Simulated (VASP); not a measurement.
# Hg8TeF15 (a cell with a defect) in VASP: further runs

One crystal, Hg8TeF15 (a cell with a defect), is run at these levels: PBE; tasks: electric field gradients.

Everything below comes from runs of VASP 6.6.1. Logs are shortened: lines on timing, memory, paths and dates and some standing lists are left out, and cuts for length are marked.

**1. Starting point**

The cell holds a defect, 24 atoms: a = 7.835 Å, b = 7.835 Å, c = 7.835 Å, α = 60.00°, β = 60.00°, γ = 60.00°.

**2. Electric field gradients, PBE**

Input file INCAR:

```
SYSTEM = Hg8TeF15
PREC = Accurate ; ENCUT = 520
EDIFF = 1E-8 ; ISMEAR = -1
SIGMA = 0.01 ; LREAL = Auto
LASPH = .True. ; NELM = 100
ALGO = Fast ; ISIF = 2
LWAVE = .False. ; LCHARG = .False.
GGA = PE ; LEFG = .True.
NELECT = 208.0 ; NBANDS = 122
```

Input file KPOINTS:

```
Automatic mesh
0
Gamma
  3 3 3
  0 0 0
```

Input file POSCAR:

```
Hg8TeF15
1.0
    0.0000000000      5.5400000000      5.5400000000
    5.5400000000      0.0000000000      5.5400000000
    5.5400000000      5.5400000000      0.0000000000
Hg Te F
8 1 15
Direct
    0.0000000000      0.0000000000      0.0000000000
    0.0000000000      0.0000000000      0.5000000000
    0.0000000000      0.5000000000      0.0000000000
    0.0000000000      0.5000000000      0.5000000000
    0.5000000000      0.0000000000      0.0000000000
    0.5000000000      0.0000000000      0.5000000000
    0.5000000000      0.5000000000      0.0000000000
    0.5000000000      0.5000000000      0.5000000000
    0.1250000000      0.1250000000      0.1250000000
    0.1250000000      0.1250000000      0.6250000000
    0.1250000000      0.6250000000      0.1250000000
    0.1250000000      0.6250000000      0.6250000000
    0.6250000000      0.1250000000      0.1250000000
    0.6250000000      0.1250000000      0.6250000000
    0.6250000000      0.6250000000      0.1250000000
    0.6250000000      0.6250000000      0.6250000000
    0.3750000000      0.3750000000      0.3750000000
    0.3750000000      0.3750000000      0.8750000000
    0.3750000000      0.8750000000      0.3750000000
    0.3750000000      0.8750000000      0.8750000000
    0.8750000000      0.3750000000      0.3750000000
    0.8750000000      0.3750000000      0.8750000000
    0.8750000000      0.8750000000      0.3750000000
    0.8750000000      0.8750000000      0.8750000000
```

Potentials or basis: VASP PAW PBE potentials, release 64 (Hg, Te, F).

Run with:

```console
$ cat potpaw_PBE.64/Hg/POTCAR potpaw_PBE.64/Te/POTCAR potpaw_PBE.64/F/POTCAR > POTCAR
$ mpirun -np 1 vasp_std > vasp.out
```

OUTCAR:

```text
SYSTEM = Hg8TeF15
   PREC = Accurate
   ENCUT = 520
   EDIFF = 1E-8
   ISMEAR = -1
   LREAL = Auto
   LASPH = .True.
   NELM = 100
   ISIF = 2
   GGA = PE
   NELECT = 208.0

 ion  position               nearest neighbor table
   1  0.000  0.000  0.000-   9 2.40  24 2.40  11 2.40  13 2.40  20 2.40  22 2.40  23 2.40  10 2.40

   2  0.000  0.000  0.500-  10 2.40  23 2.40  12 2.40  14 2.40  19 2.40  21 2.40   9 2.40  24 2.40

   3  0.000  0.500  0.000-  11 2.40  22 2.40  12 2.40  15 2.40  18 2.40  21 2.40   9 2.40  24 2.40
[... 14 lines left out ...]
  11  0.125  0.625  0.125-   3 2.40   1 2.40   4 2.40   7 2.40
  12  0.125  0.625  0.625-   4 2.40   3 2.40   2 2.40   8 2.40
  13  0.625  0.125  0.125-   5 2.40   1 2.40   6 2.40   7 2.40
  14  0.625  0.125  0.625-   6 2.40   5 2.40   2 2.40   8 2.40
  15  0.625  0.625  0.125-   7 2.40   5 2.40   3 2.40   8 2.40
  16  0.625  0.625  0.625-   8 2.40   6 2.40   7 2.40   4 2.40
  17  0.375  0.375  0.375-   8 2.40   6 2.40   7 2.40   4 2.40
  18  0.375  0.375  0.875-   7 2.40   5 2.40   3 2.40   8 2.40   9 2.77
  19  0.375  0.875  0.375-   6 2.40   5 2.40   2 2.40   8 2.40   9 2.77
  20  0.375  0.875  0.875-   5 2.40   1 2.40   6 2.40   7 2.40   9 2.77
  21  0.875  0.375  0.375-   4 2.40   3 2.40   2 2.40   8 2.40   9 2.77
  22  0.875  0.375  0.875-   3 2.40   1 2.40   4 2.40   7 2.40   9 2.77
  23  0.875  0.875  0.375-   2 2.40   1 2.40   4 2.40   6 2.40   9 2.77
  24  0.875  0.875  0.875-   1 2.40   2 2.40   3 2.40   5 2.40

  LATTYP: Found a face centered cubic cell.
 ALAT       =    11.0800000000

  Lattice vectors:

 A1 = (   0.0000000000,   5.5400000000,   5.5400000000)
 A2 = (   5.5400000000,   0.0000000000,   5.5400000000)
 A3 = (   5.5400000000,   5.5400000000,   0.0000000000)

Analysis of symmetry for initial positions (statically):
=====================================================================
 Subroutine PRICEL returns:
 Original cell was already a primitive cell.

 Routine SETGRP: Setting up the symmetry group for a
 face centered cubic supercell.

 Subroutine GETGRP returns: Found 24 space group operations
 (whereof  6 operations were pure point group operations)
 out of a pool of 48 trial point group operations.

The static configuration has the point symmetry C_3v.
 The point group associated with its full space group is T_d .

Analysis of symmetry for dynamics (positions and initial velocities):
=====================================================================
 Subroutine PRICEL returns:
 Original cell was already a primitive cell.

 Routine SETGRP: Setting up the symmetry group for a
 face centered cubic supercell.

 Subroutine GETGRP returns: Found 24 space group operations
 (whereof  6 operations were pure point group operations)
 out of a pool of 48 trial point group operations.

The dynamic configuration has the point symmetry C_3v.
 The point group associated with its full space group is T_d .

 Subroutine INISYM returns: Found 24 space group operations
 (whereof  6 operations are pure point group operations),
 and found     1 'primitive' translations

----------------------------------------------------------------------------------------

                                     Primitive cell

  volume of cell :     340.0629

  direct lattice vectors                    reciprocal lattice vectors
     0.000000000  5.540000000  5.540000000    -0.090252708  0.090252708  0.090252708
     5.540000000  0.000000000  5.540000000     0.090252708 -0.090252708  0.090252708
     5.540000000  5.540000000  0.000000000     0.090252708  0.090252708 -0.090252708

  length of vectors
     7.834743136  7.834743136  7.834743136     0.156322275  0.156322275  0.156322275

  position of ions in fractional coordinates (direct lattice)
     0.000000000  0.000000000  0.000000000
     0.000000000  0.000000000  0.500000000
     0.000000000  0.500000000  0.000000000
     0.000000000  0.500000000  0.500000000
     0.500000000  0.000000000  0.000000000
     0.500000000  0.000000000  0.500000000
[... 16 lines left out ...]
     0.875000000  0.875000000  0.375000000
     0.875000000  0.875000000  0.875000000

  ion indices of the primitive-cell ions
   primitive index   ion index
                 1           1
                 2           2
                 3           3
                 4           4
                 5           5
                 6           6
[... 16 lines left out ...]
                23          23
[... 41 lines left out ...]
   NGXF,Y,Z  is equivalent  to a cutoff of  25.46, 25.46, 25.46 a.u.
 SYSTEM =  Hg8TeF15
   PREC   = accura    normal or accurate (medium, high low for compatibility)
   ISTART =      0    job   : 0-new  1-cont  2-samecut
   ICHARG =      2    charge: 1-file 2-atom 10-const
   ISPIN  =      1    spin polarized calculation?
   LNONCOLLINEAR =      F non collinear calculations
   LSORBIT =      F    spin-orbit coupling
   LASPH  =      T    aspherical Exc in radial PAW
   ENCUT  =  520.0 eV  38.22 Ry    6.18 a.u.  14.57 14.57 14.57*2*pi/ulx,y,z
   NELM   =    100;   NELMIN=  2; NELMDL= -5     # of ELM steps
   EDIFF  = 0.1E-07   stopping-criterion for ELM
   LREAL  =      T    real-space projection
   EDIFFG = 0.1E-06   stopping-criterion for IOM
   NSW    =      0    number of steps for IOM
   IBRION =     -1    ionic relax: 0-MD 1-quasi-New 2-CG
   NFREE  =      0    steps in history (QN), initial steepest desc. (CG)
   ISIF   =      2    stress and relaxation
   ISYM   =      2    0-nonsym 1-usesym 2-fastsym
   POTIM  = 0.5000    time-step for ionic-motion
   TEBEG  =    0.0;   TEEND  =   0.0 temperature during run
   PSTRESS=    0.0 pullay stress
   NELECT =     208.0000    total number of electrons
   NUPDOWN=      -1.0000    fix difference up-down
   EMIN   =  10.00;   EMAX   =-10.00  energy-range for DOS
   EFERMI =   0.00;   METHOD = LEGACY
   ISMEAR =    -1;   SIGMA  =   0.01  broadening in eV -4-tet -1-fermi 0-gaus
   EFERMI_NEDOS =   21; number of points for ismear=-14 and -15
   IALGO  =     68    algorithm
   IMIX   =      4    mixing-type and parameters
     AMIX     =   0.40;   BMIX     =  1.00
     AMIX_MAG =   1.60;   BMIX_MAG =  1.00
  volume/ion in A,a.u.               =      14.17        95.62
  Fermi-wavevector in a.u.,A,eV,Ry     =   1.389663  2.626082 26.275073  1.931163
  Thomas-Fermi vector in A             =   2.513672
   LORBIT       =      0    0 simple, 1 ext, 2 COOP (PROOUT), +10 PAW based schemes
   GGA     = PE    functional components
   LHFCALC =     F    Hartree Fock is set to
   AEXX    =    0.0000 exact exchange contribution
   IVDW    =     0    specifies the selected vdW correction
   LEPSILON=     F    determine dielectric tensor
   LRPA    =     F    only Hartree local field effects (RPA)
 non-spin polarized calculation
 RMM-DIIS sequential band-by-band and
  energy-cutoff  :      520.00
  volume of cell :      340.06
 maximum number of plane-waves:      9257
 NGX is ok and might be reduce to    60
   NGX = 29   NGY = 29   NGZ = 29

 number of electron     208.0000000 magnetization

 Free energy of the ion-electron system (eV)
  ---------------------------------------------------
  ext. energy  EPLUGINS =         0.00000000
  ---------------------------------------------------
  free energy    TOTEN  =       -56.21883245 eV

  energy without entropy =      -56.21720307  energy(sigma->0) =      -56.21801776

 E-fermi :   1.7795     XC(G=0): -10.5142

 val. band max:        1.7718902275   @ k =   0.0000   0.0000   0.0000
 cond. band min:       2.7631248758   @ k =   0.3333   0.0000   0.0000
 fundamental gap:      0.9912346483
 Fermi energy:         1.7795419747

 k-point     1 :       0.0000    0.0000    0.0000
  band No.  band energies     occupation
      1     -21.3186      2.00000
      2     -20.9269      2.00000
      3     -20.6278      2.00000
      4     -20.5908      2.00000
      5     -20.5908      2.00000
      6     -20.5630      2.00000
[... 465 lines left out ...]
    115       8.8619      0.00000
    116       9.0321      0.00000
 [bands above 116 left out]

------------------------ aborting loop because EDIFF is reached ----------------------------------------

  FORCE on cell =-STRESS in cart. coord.  units (eV):
  Direction    XX          YY          ZZ          XY          YZ          ZX
  --------------------------------------------------------------------------------------
  -------------------------------------------------------------------------------------
  Total       48.9088086     48.9088086     48.9088086     -0.0000000      0.0000000     -0.0000000
  in kB      230.4296585    230.4296585    230.4296585     -0.0000000      0.0000000     -0.0000000
  external PRESSURE =     230.4296585 kB  Pullay stress =       0.0000000 kB

 VOLUME and BASIS-vectors are now :
 -----------------------------------------------------------------------------
  energy-cutoff  :      520.00
  volume of cell :      340.06
      direct lattice vectors                 reciprocal lattice vectors
     0.000000000  5.540000000  5.540000000    -0.090252708  0.090252708  0.090252708
     5.540000000  0.000000000  5.540000000     0.090252708 -0.090252708  0.090252708
     5.540000000  5.540000000  0.000000000     0.090252708  0.090252708 -0.090252708

 POSITION                                       TOTAL-FORCE (eV/Angst)
 -----------------------------------------------------------------------------------
      0.00000      0.00000      0.00000        -2.315040     -2.315040     -2.315040
      2.77000      2.77000      0.00000         2.315040      2.315040     -2.315040
      2.77000      0.00000      2.77000         2.315040     -2.315040      2.315040
      5.54000      2.77000      2.77000         0.096362     -0.096362     -0.096362
      0.00000      2.77000      2.77000        -2.315040      2.315040      2.315040
      2.77000      5.54000      2.77000        -0.096362      0.096362     -0.096362
[... 16 lines left out ...]
      6.92500      6.92500      9.69500        -0.000000      0.000000     -1.784556
      9.69500      9.69500      9.69500        -0.000000      0.000000     -0.000000
 -----------------------------------------------------------------------------------
    total drift:                                0.000000      0.000000      0.000000

  FREE ENERGIE OF THE ION-ELECTRON SYSTEM (eV)
  ---------------------------------------------------
  free  energy   TOTEN  =       -56.2188324480 eV

  energy  without entropy=      -56.2172030741  energy(sigma->0) =      -56.21801776

 Electric field gradients (V/A^2)
---------------------------------------------------------------------
 ion       V_xx      V_yy      V_zz      V_xy      V_xz      V_yz
---------------------------------------------------------------------
   1      -0.000     0.000    -0.000  -141.948  -141.948  -141.948
   2       0.000     0.000    -0.000  -141.948   141.949   141.949
   3       0.000    -0.000     0.000   141.949  -141.948   141.949
   4       0.000    -0.000    -0.000    -1.833    -1.833     1.835
   5      -0.000     0.000     0.000   141.949   141.949  -141.948
   6      -0.000     0.000    -0.000    -1.833     1.835    -1.833
[... 16 lines left out ...]
  23       3.090     3.090    -6.180   -21.887     0.001     0.001
  24       0.000    -0.000    -0.000     0.001     0.001     0.001
---------------------------------------------------------------------

 Electric field gradients after diagonalization (V/A^2)
 (convention: |V_zz| > |V_xx| > |V_yy|)
----------------------------------------------------------------------
 ion       V_xx      V_yy      V_zz     asymmetry (V_yy - V_xx)/ V_zz
----------------------------------------------------------------------
   1     141.948   141.948  -283.896       0.000
   2     141.950   141.948  -283.898       0.000
   3     141.950   141.948  -283.898       0.000
   4      -1.835    -1.833     3.668       0.001
   5     141.950   141.948  -283.898       0.000
   6      -1.835    -1.833     3.668       0.001
[... 16 lines left out ...]
  23     -18.797    -6.180    24.977       0.505
  24      -0.001    -0.001     0.002       0.000
----------------------------------------------------------------------

           NMR quadrupolar parameters

 Cq : quadrupolar parameter    Cq=e*Q*V_zz/h
 eta: asymmetry parameters     (V_yy - V_xx)/ V_zz
 Q  : nuclear electric quadrupole moment in mb (millibarn)
----------------------------------------------------------------------
 ion       Cq(MHz)       eta       Q (mb)
----------------------------------------------------------------------
   1      -0.686       0.000       1.000
   2      -0.686       0.000       1.000
   3      -0.686       0.000       1.000
   4       0.009       0.001       1.000
   5      -0.686       0.000       1.000
   6       0.009       0.001       1.000
[... 16 lines left out ...]
  23       0.060       0.505       1.000
  24       0.000       0.000       1.000
----------------------------------------------------------------------
```

Wall time 3.5 min (1 thread of Intel Xeon 6975P-C (Granite Rapids), shared host); peak memory 0.54 GiB.

What came out:

| Property | Result |
| --- | --- |
| Free energy | -56.2188 eV |
| Largest force | 4.010 eV/Å |
| Band gap on the k mesh | none (metal or under the smearing width) |

Forces in eV/Å, atoms in the order of the input:
```
Hg  -2.315 -2.315 -2.315
Hg   2.315  2.315 -2.315
Hg   2.315 -2.315  2.315
Hg   0.096 -0.096 -0.096
Hg  -2.315  2.315  2.315
Hg  -0.096  0.096 -0.096
Hg  -0.096 -0.096  0.096
Hg   0.096  0.096  0.096
Te   0.000  0.000  0.000
F    0.000  0.000  0.095
F    0.000  0.095  0.000
F   -0.095  0.000  0.000
F    0.095  0.000  0.000
F    0.000 -0.095  0.000
F    0.000  0.000 -0.095
F    0.000  0.000  0.000
F    0.000  0.000  0.000
F    0.000  0.000  1.785
F    0.000  1.785  0.000
F   -1.785  0.000  0.000
F    1.785  0.000  0.000
F    0.000 -1.785  0.000
F    0.000  0.000 -1.785
F    0.000  0.000  0.000
```

Levels at points of the mesh, in eV from the Fermi level:
```
           k point  band 102  band 103  band 104  band 105  band 106  band 107
(0.00, 0.00, 0.00)     -0.21     -0.01     -0.01     -0.01      3.03      3.18
```

Electric field gradients, principal values (V/Å²):
```
atom      Vxx      Vyy       Vzz
1 Hg  141.948  141.948  -283.896
2 Hg  141.948  141.950  -283.898
3 Hg  141.948  141.950  -283.898
4 Hg   -1.833   -1.835     3.668
5 Hg  141.948  141.950  -283.898
6 Hg   -1.833   -1.835     3.668
7 Hg   -1.833   -1.835     3.668
8 Hg   -1.835   -1.835     3.669
9 Te   -0.001    0.001     0.001
10 F    3.886   16.716   -20.601
11 F    3.886   16.716   -20.601
12 F    3.887   16.716   -20.602
13 F    3.886   16.716   -20.601
14 F    3.887   16.716   -20.602
15 F    3.887   16.716   -20.602
16 F   -0.001   -0.001     0.002
17 F   -0.001   -0.001     0.002
18 F   -6.180  -18.799    24.979
19 F   -6.180  -18.799    24.979
20 F   -6.180  -18.797    24.977
21 F   -6.180  -18.799    24.979
22 F   -6.180  -18.797    24.977
23 F   -6.180  -18.797    24.977
24 F   -0.001   -0.001     0.002
```

Caveat: the cell carries a net charge on a neutralising background, which shifts energy and pressure; the cell is charged against a uniform background, so pressure and absolute levels hang on convention. Spin-orbit coupling is left out, which matters for the levels of Hg, Te.

[end of part 1 of 2]
